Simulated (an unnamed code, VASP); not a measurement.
# Cross-check of FeO (Wuestite) between VASP and the unnamed code, part 2 of 3

Aim: how closely do two programs agree when they are given the same cell, functional and k mesh?  The cell comes out of the VASP series on this material, whose earlier steps may have relaxed, scaled or displaced it; both programs get it as it stands.

VASP 6.6.1 and the unnamed code.

So far: Starting point; VASP: single point, r2SCAN.

In doubt: warnings of the run leave room for a lower electronic state (step 3), so energies may not be the lowest and differences between runs may mislead; on Fe and Co compounds r2SCAN can change the orbital order between nearby geometries, unless the shell is half filled, which bears on forces and vibrations.

## Step 3: unnamed code: single point, r2SCAN

Level of this step: the unnamed code beside VASP: Kohn-Sham DFT, plane waves, r2SCAN (unnamed code).

The unnamed code runs on its default PAW (the set named soft_2) files.

The same cell, functional, mesh and smearing now go to the unnamed code, which takes its cutoff from its data sets.

Contents of input.yaml:

```yaml
crystal:
  lattice:
    - [1.5188209023, 0.8768916568, 2.5195772846]
    - [-1.5188209023, 0.8768916568, 2.5195772846]
    - [0.0, -3.507566627, 5.0391545692]
  atoms:
    - { symbol: Fe, position: [0.0, 0.0, 0.0], spin: 3.0 }
    - { symbol: Fe, position: [0.0, 0.0, 0.5], spin: -3.0 }
    - { symbol: O, position: [0.5, 0.5, 0.25] }
    - { symbol: O, position: [0.5, 0.5, 0.75] }
hamiltonian:
  xc: r2scan
  pseudopotentials: { kind: paw }
magnetization:
  spin_polarized: true
kpoints:
  mp_grid: { grid: [9, 9, 5] }
scf:
  occupations: { method: gaussian, width: 0.05 }
  n_extra_bands: 10
output:
  forces: true
  stress: true
  eigenvalues: true
```

Command:

```sh
$ dft run input.yaml --threads 2 --pin off --max-ram 4608MiB --backend cpu --events-out ev --progress --plain --runs-dir out
```

Numbers of over 12 decimals in the logs are rounded to 6 here.

The log of the run:

```text
scf.n_extra_bands = 10 over 22 filled bands (N_el = 44.0): the run solves 32 bands
Engine: dft, x86_64-unknown-linux-gnu
Pseudopotentials: kind: paw
Pseudopotential: Fe, paw, valence charge 16, recommended cutoff 500 eV (meta_gga), Fe.paw
Pseudopotential: O, paw, valence charge 6, recommended cutoff 500 eV (meta_gga), O.paw
Functional definition: r2SCAN
  parameter k0 = 0.174
  parameter k1 = 0.065
  parameter a1 = 4.9479
  exchange = r2scan_x(k0 = k0, k1 = k1, a1 = a1)
  correlation = r2scan_c
Crystal: 4 atoms, lattice volume = 40.268 Å³
Basis set: ecut = 500 eV, 1037 PW (Γ), exchange–correlation on 96×96×180 points (64 copies of the dense FFT grid, shifted against one another)
Bands: 32, of which v1, the nominal top of the filled ones, is band 22 counted from 1 (21 counted from 0)
Symmetry: 4 space group operations
Space group: C2/m (ITA 12), of the structure as read, at distance tolerance 3.4e-5 Å
Magnetic group: BNS 12.63 (UNI 70), of the structure as read, at distance tolerance 3.4e-5 Å
k-points: 115 of 405
Non-local potential: Fe, projectors of the file, l = 0: 3, l = 1: 2, l = 2: 3, l = 3: 1
Non-local potential: O, projectors of the file, l = 0: 2, l = 1: 2, l = 2: 1
PAW form: soft (Blöchl's): semilocal exchange-correlation on the pseudo side does not see the compensation charge
PAW frozen core: Fe, regenerated for the run's functional (the file was generated under x = pbe(κ = 0.804, μ = 0.219515), c = pbe(β = 0.066725))
PAW frozen core: O, regenerated for the run's functional (the file was generated under x = pbe(κ = 0.804, μ = 0.219515), c = pbe(β = 0.066725))
PAW one-centre angular grid: Fe, 590 points (default); XC on 160 Gauss nodes
PAW one-centre angular grid: O, 302 points (default); XC on 160 Gauss nodes
Initial density: superposition of atomic densities (chi_scale 0.1, normalization cell, long waves kept (reshape's long-wave potential 0.00 eV rms))
Starting moments: Σ|m| = 6 μB on 2 of 4 sites
Starting magnetic order: antiferromagnet; a translation exchanges its spin sublattices: spin-degenerate at every k-point
Initial wavefunctions: pseudopotential atomic-orbital guess
Functional: x = r2scan, c = r2scan; τ floored in thin density (d = 2e-4 eV/Å³)
the translation (0, 0, 0.5) carries every atom to within crystal.symmetry.tolerance of an atom of its element with the starting moment reversed, but both spin channels are solved: the dense FFT box has an odd point count along it
SCF iter   1: F=—  HF=-10106.690834 eV  |F-HF|=—  |Δ(HF+E_count)|=         —  Δρ=1.09e-1 (↑1.09e-1 ↓1.09e-1)  dr2=7.26e0  dr2_τ=1.52e-2  dr2_m=2.25e0  M=0.000 μB ∫|m|=6.865 μB  β_m=0.30  ethr=3.10e-3  ⟨swp⟩=5.4  Hψ=27374  notcnv=0  defer=47
Mixer restart at iter 1: flushing history
preconditioner: auto → Kerker (q_TF=auto, 2.769 Å⁻¹)  [metal: Δε(μ)=0.000 eV  Ē_g=12.307 eV  σ=0.050 eV  W_gap=0.00  n_scr=16 (ndim 8)  ℏωp=31.0 eV  f_vac=0.000  D(μ)=7.14/eV (n_scr^D=128)]
spin=Collinear: Kerker preconditioning applied to the charge; magnetization (m = ρ↑ − ρ↓) channel mixes plain (no charge-response kernel on spin).
SCF iter   2: F=—  HF=-10107.264139 eV  |F-HF|=—  |Δ(HF+E_count)|=   5.73e-1  Δρ=7.08e-2 (↑7.08e-2 ↓7.08e-2)  dr2=1.56e0  dr2_τ=5.42e-2  dr2_m=1.41e0  M=0.000 μB ∫|m|=7.111 μB  β_m=0.30  ethr=3.10e-3  ⟨swp⟩=4.0  Hψ=16311  notcnv=0  defer=1154  κ⁻¹=1.0e0(r=1)
SCF iter   3: F=—  HF=-10108.041909 eV  |F-HF|=—  |Δ(HF+E_count)|=   7.78e-1  Δρ=3.87e-2 (↑3.87e-2 ↓3.87e-2)  dr2=2.56e-1  dr2_τ=1.52e-2  dr2_m=4.56e-1  M=0.001 μB ∫|m|=7.292 μB  β_m=0.30  ethr=3.10e-3  ⟨swp⟩=3.3  Hψ=13345  notcnv=0  defer=1144  κ⁻¹=3.9e-2(r=2)
SCF iter   4: F=—  HF=-10108.531443 eV  |F-HF|=—  |Δ(HF+E_count)|=         —  Δρ=2.48e-2 (↑2.48e-2 ↓2.47e-2)  dr2=1.37e-1  dr2_τ=3.77e-3  dr2_m=1.14e-1  M=0.002 μB ∫|m|=7.401 μB  β_m=1.00  ethr=5.81e-4  ⟨swp⟩=3.5  Hψ=14719  notcnv=0  defer=1120
Mixer restart at iter 4: flushing history
SCF iter   5: F=—  HF=-10108.447163 eV  |F-HF|=—  |Δ(HF+E_count)|=   8.43e-2  Δρ=5.48e-3 (↑5.48e-3 ↓5.43e-3)  dr2=1.52e-2  dr2_τ=3.34e-4  dr2_m=2.97e-3  M=-0.000 μB ∫|m|=7.429 μB  β_m=0.30  ethr=1.14e-4  ⟨swp⟩=3.0  Hψ=14953  notcnv=0  defer=1115
SCF iter   6: F=—  HF=-10108.451201 eV  |F-HF|=—  |Δ(HF+E_count)|=   4.04e-3  Δρ=4.87e-3 (↑4.87e-3 ↓4.85e-3)  dr2=1.18e-2  dr2_τ=1.64e-4  dr2_m=2.65e-3  M=0.000 μB ∫|m|=7.429 μB  β_m=0.30  ethr=3.46e-5  ⟨swp⟩=1.2  Hψ=8786  notcnv=0  defer=1071  κ⁻¹=1.0e0(r=1)
SCF iter   7: F=—  HF=-10108.459303 eV  |F-HF|=—  |Δ(HF+E_count)|=   8.10e-3  Δρ=3.17e-3 (↑3.17e-3 ↓3.17e-3)  dr2=3.40e-3  dr2_τ=7.72e-5  dr2_m=1.68e-3  M=-0.000 μB ∫|m|=7.428 μB  β_m=0.30  ethr=2.67e-5  ⟨swp⟩=2.0  Hψ=13374  notcnv=0  defer=1083  κ⁻¹=5.7e-2(r=2)
SCF iter   8: F=—  HF=-10108.464279 eV  |F-HF|=—  |Δ(HF+E_count)|=   4.98e-3  Δρ=2.72e-3 (↑2.71e-3 ↓2.72e-3)  dr2=1.91e-3  dr2_τ=6.12e-5  dr2_m=1.36e-3  M=-0.000 μB ∫|m|=7.424 μB  β_m=0.30  ethr=7.74e-6  ⟨swp⟩=2.0  Hψ=13403  notcnv=0  defer=1083  κ⁻¹=1.6e-2(r=3)
[...]
SCF 1 converged in 19 iterations: F = -10108.472438 eV  dr2 = 2.87e-8
  greatest PAW one-centre occupation: 1.008 electrons in one spin orbital (limit 2), on the Fe atom at site 1 (counted from 0), in its partial waves of l = 1
[...]
greatest PAW one-centre occupation: 1.008 electrons in one spin orbital (limit 2), on the Fe atom at site 0 (counted from 0), in its partial waves of l = 1
the translation (0, 0, 0.5) carries every atom to within crystal.symmetry.tolerance of an atom of its element with the starting moment reversed, but both spin channels are solved: the run starts from a saved state that isn't shown to keep it, or this solve from the single point that its walk made first
iter 1 solved again at ethr=5.50e-12 eV; its pass at ethr=3.10e-3 eV (dr2=2.42e-9 eV) is discarded
SCF iter   1: F=-10108.538252 eV  HF=-10108.538252 eV  |F-HF|=1.63e-9  |Δ(HF+E_count)|=         —  Δρ=2.22e-6 (↑2.13e-6 ↓2.22e-6)  dr2=2.42e-9  dr2_τ=8.52e-11  dr2_m=5.95e-10  M=0.000 μB ∫|m|=7.413 μB  β_m=0.30  ethr=5.50e-12  ⟨swp⟩=1.9  Hψ=46417  notcnv=0
preconditioner: auto → none  [insulator: Δε(μ)=0.341 eV  Ē_g=13.191 eV  σ=0.050 eV  W_gap=1.00  n_scr=16 (ndim 8)  ℏωp=31.0 eV  f_vac=0.000  D(μ)=0.00/eV (n_scr^D=0)  ε∞_Penn≈6.5]
SCF iter   2: F=-10108.538252 eV  HF=-10108.538252 eV  |F-HF|=4.53e-10  |Δ(HF+E_count)|=  4.86e-10  Δρ=1.47e-6 (↑1.38e-6 ↓1.47e-6)  dr2=2.77e-10  dr2_τ=2.66e-11  dr2_m=5.43e-10  M=-0.000 μB ∫|m|=7.413 μB  ethr=5.49e-12  ⟨swp⟩=5.0  Hψ=38417  notcnv=0
SCF 3 converged in 2 iterations: F = -10108.538252 eV  dr2 = 2.77e-10
the translation (0, 0, 0.5) carries every atom to within crystal.symmetry.tolerance of an atom of its element with the starting moment reversed, but both spin channels are solved: the run starts from a saved state that isn't shown to keep it, or this solve from the single point that its walk made first
iter 1 solved again at ethr=1.00e-12 eV; its pass at ethr=2.27e-6 eV (dr2=2.77e-10 eV) is discarded
SCF iter   1: F=-10108.538252 eV  HF=-10108.538252 eV  |F-HF|=4.55e-10  |Δ(HF+E_count)|=         —  Δρ=1.47e-6 (↑1.38e-6 ↓1.47e-6)  dr2=2.77e-10  dr2_τ=2.66e-11  dr2_m=5.44e-10  M=-0.000 μB ∫|m|=7.413 μB  ethr=1.00e-12  ⟨swp⟩=1.0  Hψ=58248  notcnv=0
SCF iter   2: F=-10108.514007 eV  HF=-10108.518147 eV  |F-HF|=4.14e-3  |Δ(HF+E_count)|=   2.01e-2  Δρ=5.53e-3 (↑5.53e-3 ↓5.53e-3)  dr2=1.13e-2  dr2_τ=8.34e-4  dr2_m=2.50e-3  M=0.000 μB ∫|m|=7.389 μB  ethr=2.27e-6  ⟨swp⟩=1.9  Hψ=73842  notcnv=0
SCF iter   3: F=-10108.519885 eV  HF=-10108.520051 eV  |F-HF|=1.67e-4  |Δ(HF+E_count)|=   1.90e-3  Δρ=8.06e-4 (↑7.57e-4 ↓8.06e-4)  dr2=2.63e-4  dr2_τ=7.68e-6  dr2_m=4.29e-5  M=0.000 μB ∫|m|=7.389 μB  ethr=3.06e-6  ⟨swp⟩=1.1  Hψ=38680  notcnv=0
SCF iter   4: F=-10108.520247 eV  HF=-10108.520251 eV  |F-HF|=4.23e-6  |Δ(HF+E_count)|=   2.00e-4  Δρ=1.66e-4 (↑1.60e-4 ↓1.66e-4)  dr2=1.07e-5  dr2_τ=3.00e-7  dr2_m=4.08e-6  M=0.000 μB ∫|m|=7.389 μB  ethr=1.19e-6  ⟨swp⟩=1.1  Hψ=37647  notcnv=0
an SCF along what the orbitals of the run's state read of its open shells (or to have them read: on a GPU, or by another smearing), with 2 of the crystal's symmetry operations given up (203 k-points in place of 115), reached no lower state that the run goes on to. This is no proof of a minimum
WARN: an SCF from ferromagnetic starting moments (-3.61, -3.61, 0.00, 0.00 Bohr magnetons, atom by atom) was not made, by what the run has read of turns of its moments that order reads lower: the deck asks for what bars it, or types moments that do (magnetization.spin_polarized, in the input reference, names some of the keys), or the run goes by scf.lower_state_search: light, the default, which as a rule tries one only behind a close that has lost an order of both signs, or on which an open d or half-filled 4f shell of a PAW file has lost a moment that was set nearer to Hund's than to what is left; [rest of the remark cut]
SCF converged after 2 iterations
Stability not told: the lowest value that the SCF's own minimisation read on its close, 1.5e-1 (residual 1.1e-2), is positive but too near zero to vouch for directions that it does not look along: no lower mode is shown, and none is ruled out
Magnetization: -0.0000 μB (22.0000 up, 22.0000 down)
Absolute magnetization: 7.4139 μB (∫|ρ↑−ρ↓|, with the PAW one-centre terms)
Spin contamination: 3.8786 ħ² per cell (⟨S²⟩ above its minimum at these occupations)
Per-site moments (μB) at R_I (Å): [(3.414975, 0.890735), (-3.414976, 0.890735), (1.610984771932594e-7, 0.890735), (1.610984773886936e-7, 0.890735)]
Free energy (F): -10108.538252 eV
Harris-Foulkes:  -10108.538252 eV  (|F-HF|=4.53e-10)
Internal energy: -10108.538252 eV  (E = F + TS)
E sigma→0 (E₀):  -10108.538252 eV
Fermi energy:    14.798735 eV
--- Per-component energies (eV) ---
  E_band       = -584.577190
  E_kinetic    = 1032.513928
  E_local      = -5228.706229  (includes V_loc(G=0)·N_el)
  E_nonlocal   = 567.059490
  E_hartree    = 2138.716039
  E_xc         = -366.350570
  E_vxc        = -535.756494  (∫ρ·V_xc dr)
  E_paw        = -3089.392123  (= ΣΔE_a)
  E_vpaw       = -733.301296  (= ΣTr[D̂ρ^β])
  E_aug_tail   = 0.002908  (compensation charges beyond the density's cutoff)
  E_vtau       = 36.179283  (kinetic-family band-sum trace: ∫τ·v_τ [+ j·A + Jᵃ·Aᵃ] dr)
  E_ewald      = -5161.738863
  E_core_change = -0.642832  (= ΣΔE_core)
  E_smearing   = -0.000000  (= −TS)
  E_closure    = -0.000000  (closes the sum)
  Σ components = -10108.538252   (vs F -10108.538252, Δ=0.00e0)
--- Forces (eV/Å), atoms counted from 1 ---
  atom   1  Fe     0.00000000     0.00000000     0.00000000
  atom   2  Fe     0.00000000     0.00000000     0.00000000
  atom   3  O      0.00000775    -0.00000357    -0.00001052
  atom   4  O     -0.00000775     0.00000357     0.00001052
  max |Σ_I F_I| component: 0.00e0 eV/Å
--- Stress (GPa, compression-positive) ---
       -7.665637      -2.754837      -0.932909
       -2.753894      -0.176002      -3.158210
       -0.933129      -3.158636      -5.521595
  P = ⅓ Tr σ = -4.4544 GPa (-44.544 kbar)
--- Band table (eV; the first three rows and the last of 406) ---
  k-point 0 ↑: bands = [... 18 lower, 11.4212, 11.9838, 12.0329, 14.2842, 15.0395, 15.2436, 15.3796, 17.2383, ... 6 higher]
  k-point 1 ↑: bands = [... 18 lower, 11.4659, 12.3314, 12.3630, 14.2448, 15.0179, 15.2635, 15.9163, 17.1537, ... 6 higher]
  k-point 2 ↑: bands = [... 18 lower, 11.5065, 12.7585, 12.7718, 14.1696, 14.9685, 15.1148, 16.9977, 17.0155, ... 6 higher]
  k-point 202 ↓: bands = [... 18 lower, 12.0112, 12.2705, 12.4852, 14.4266, 15.4941, 15.9376, 17.0960, 17.4823, ... 6 higher]
```

Wall time 2.7 min (2 threads of Intel Xeon 6975P-C (Granite Rapids), shared host); peak memory 1.9 GiB.

In the SCF lines HF is the Harris–Foulkes energy and dr2 the Hartree energy of the density residual, in eV; the loop may stop once dr2 is under the threshold and the program's other checks hold. Hψ counts applications of the Hamiltonian.

The run ends at a pressure of -4.45 GPa.

## Step 4: Comparison

Known differences besides the PAW data sets themselves: VASP keeps PBE cores, the unnamed code makes them for the functional; the data sets hold 44 valence electrons in the unnamed code (default PAW (the set named soft_2) files) and 28 in VASP; the cutoff is 500 eV in the unnamed code and 520 eV in VASP; site moments are counted in spheres of each program's own size. Total energies have different zeros and are not compared.

The two programs side by side:

```
              quantity  unnamed  VASP  difference
        pressure (GPa)   -4.45  -5.77       +1.32
gap on the k mesh (eV)   0.341  0.000      +0.341
    moment on Fe1 (μB)    3.42   3.57       -0.16
    moment on Fe2 (μB)   -3.42  -3.57       +0.16
```

On this mesh VASP finds no gap and the other program does. The unnamed code's pressure holds a Pulay correction of 0.24 GPa; VASP's holds none.

## Step 5: What moves the difference

The difference is large enough to ask for its cause, so further runs change the set-up of one program at a time, as the table lists.

```csv
run,difference in pressure (GPa)
as above,1.3
"cores kept as stored, as VASP does",1.3
The unnamed code's all-electron LAPW method,1.3
The unnamed code's larger PAW set (cutoff 1060 eV),1.3
norm-conserving potentials (cutoff 1290 eV),-1.1
```

## Step 6: VASP: band structure, r2SCAN

The same path points are solved in both programs, so levels can be compared one by one.

Contents of INCAR:

```
SYSTEM = FeO
PREC = Accurate
ENCUT = 520
EDIFF = 1E-06
NELM = 100
ISMEAR = 0
SIGMA = 0.05
LREAL = .FALSE.
ALGO = Normal
METAGGA = R2SCAN
LASPH = .TRUE.
NBANDS = 23
ISPIN = 2
MAGMOM = 3.678 0.285
LMAXMIX = 4
LORBIT = 11
LWAVE = .FALSE.
LCHARG = .FALSE.
KPAR = 4
```

Contents of POSCAR:

```
FeO
1.0
    1.5108359846      0.8722815624      2.4563225566
   -1.5108359846      0.8722815624      2.4563225566
    0.0000000000     -1.7445631246      2.4563225566
Fe O
1 1
Direct
    0.0000000000      0.0000000000      0.0000000000
    0.5000000000      0.5000000000      0.5000000000
```

Contents of KPOINTS:

```
Automatic mesh
0
Gamma
9 9 9
0 0 0
```

Contents of KPOINTS_OPT:

```
Line mode
16
Line-mode
Reciprocal
  0.00000000   0.00000000   0.00000000 GAMMA
  0.50000000   0.00000000   0.00000000 L

  0.50000000   0.00000000   0.00000000 L
  0.50000000   0.25073866  -0.25073866 B1

  0.74926134   0.50000000   0.25073866 B
  0.50000000   0.50000000   0.50000000 Z

  0.50000000   0.50000000   0.50000000 Z
  0.00000000   0.00000000   0.00000000 GAMMA

  0.00000000   0.00000000   0.00000000 GAMMA
  0.37536933   0.00000000  -0.37536933 X

  0.62463067   0.37536933   0.00000000 Q
  0.50000000   0.50000000   0.00000000 F

  0.50000000   0.50000000   0.00000000 F
  0.62463067   0.62463067   0.25073866 P1

  0.62463067   0.62463067   0.25073866 P1
  0.50000000   0.50000000   0.50000000 Z

  0.50000000   0.00000000   0.00000000 L
  0.74926134   0.37536933   0.37536933 P
```

Potentials, in the order of the species: Fe and O (PBE family, release 64).

Command:

```sh
$ mpirun -np 4 vasp_std
```

The log of the run:

```text
[banner, memory and clock lines left out]
running    4 mpi-ranks, on    1 nodes
[...]
[... a notice as in an earlier step ...]

 LDA part: xc-table for (None), standard interpolation
 POSCAR, INCAR and KPOINTS ok, starting setup
[...]
entering main loop
       N       E                     dE             d eps       ncg     rms          rms(c)
DAV:   1     0.635155832846E+02    0.63516E+02   -0.64865E+03  8651   0.735E+02
DAV:   2    -0.233076425257E+02   -0.86823E+02   -0.74308E+02  8576   0.192E+02
DAV:   3    -0.282010714688E+02   -0.48934E+01   -0.48167E+01  9262   0.443E+01
DAV:   4    -0.282330171391E+02   -0.31946E-01   -0.31937E-01  8884   0.344E+00
[...]
DAV:  16    -0.228230060983E+02    0.38185E-04   -0.79720E-04 10020   0.111E-01    0.142E-02
DAV:  17    -0.228230129498E+02   -0.68515E-05   -0.23881E-05 10666   0.248E-02    0.671E-03
DAV:  18    -0.228230130258E+02   -0.75972E-07   -0.66818E-06  6307   0.118E-02
   1 F= -.22823013E+02 E0= -.22821859E+02  d E =-.230761E-02  mag=     4.0000
 Start KPOINTS_OPT (optional k-point list driver)
k-point batch [1-85\144]
       N       E                     dE             ncg
DAV:   1     0.772699061431E+04   -0.30187E+05     8521
DAV:   2     0.487670316819E+03   -0.72393E+04     8695
DAV:   3     0.727994567007E+02   -0.41487E+03     9052
DAV:   4     0.700672296788E+02   -0.27322E+01     9122
DAV:   5     0.700529395450E+02   -0.14290E-01     9178
DAV:   6     0.700527938104E+02   -0.14573E-03     9101
DAV:   7     0.700527922255E+02   -0.15848E-05     7708
DAV:   8     0.700527920556E+02   -0.16992E-06     6390
k-point batch [86-144\144]
       N       E                     dE             ncg
DAV:   1     0.141449405641E+05   -0.33294E+05     5962
DAV:   2     0.924529532571E+04   -0.48996E+04     5743
DAV:   3     0.897909544462E+04   -0.26620E+03     6751
DAV:   4     0.897729930141E+04   -0.17961E+01     6436
DAV:   5     0.897728998058E+04   -0.93208E-02     6745
DAV:   6     0.897728988049E+04   -0.10009E-03     6457
DAV:   7     0.897728987929E+04   -0.11993E-05     5795
DAV:   8     0.897728987916E+04   -0.13244E-06     4913
```

Hardware: 4 MPI ranks of Intel Xeon 6975P-C (Granite Rapids), shared host.

OUTCAR, selected parts (step 6):

```text
  Total       -0.0147671     -0.0147671      0.0232917      0.0000000      0.0000000     -0.0000000
  in kB       -1.2181355     -1.2181355      1.9213264      0.0000000      0.0000000     -0.0000000
  external PRESSURE =      -0.1716482 kB  Pullay stress =       0.0000000 kB

 POSITION                                       TOTAL-FORCE (eV/Angst)
 -----------------------------------------------------------------------------------
      0.00000      0.00000      0.00000         0.000000     -0.000000      0.000000
      0.00000      0.00000      3.68448        -0.000000      0.000000     -0.000000
 -----------------------------------------------------------------------------------
    total drift:                               -0.000000      0.000000     -0.000000

  FREE ENERGIE OF THE ION-ELECTRON SYSTEM (eV)
  ---------------------------------------------------
  free  energy   TOTEN  =       -22.8230130258 eV

  energy  without entropy=      -22.8207054201  energy(sigma->0) =      -22.82185922

 magnetization (x)
# of ion       s       p       d       tot
------------------------------------------
    1        0.028   0.018   3.632   3.678
    2        0.031   0.254   0.000   0.285
--------------------------------------------------
tot          0.059   0.272   3.632   3.964

[... 3 further parts left out ...]
[key lines of the parts left out:]
E-fermi :   6.8614
```

The cell holds one magnetic atom, so no antiferromagnetic order fits into it. The k-mesh is coarse for a metal. Within 0.02 Å the cell has space group Fm-3m; at a tight tolerance a small distortion makes it R-3m.

[end of part 2 of 3]

[Lines on the potential files, build, host, timing and source positions are cut from VASP's logs without a mark.]

[Logs are printed without paths, hosts, clocks, repeated set-up lines and the standing remarks that a program may print on its own settings, such as how far it seeks lower states.]

[Hosts, paths, dates, database ids (printed as entryN), source tags and the programs' standing remarks are cut or masked in the printed files.]
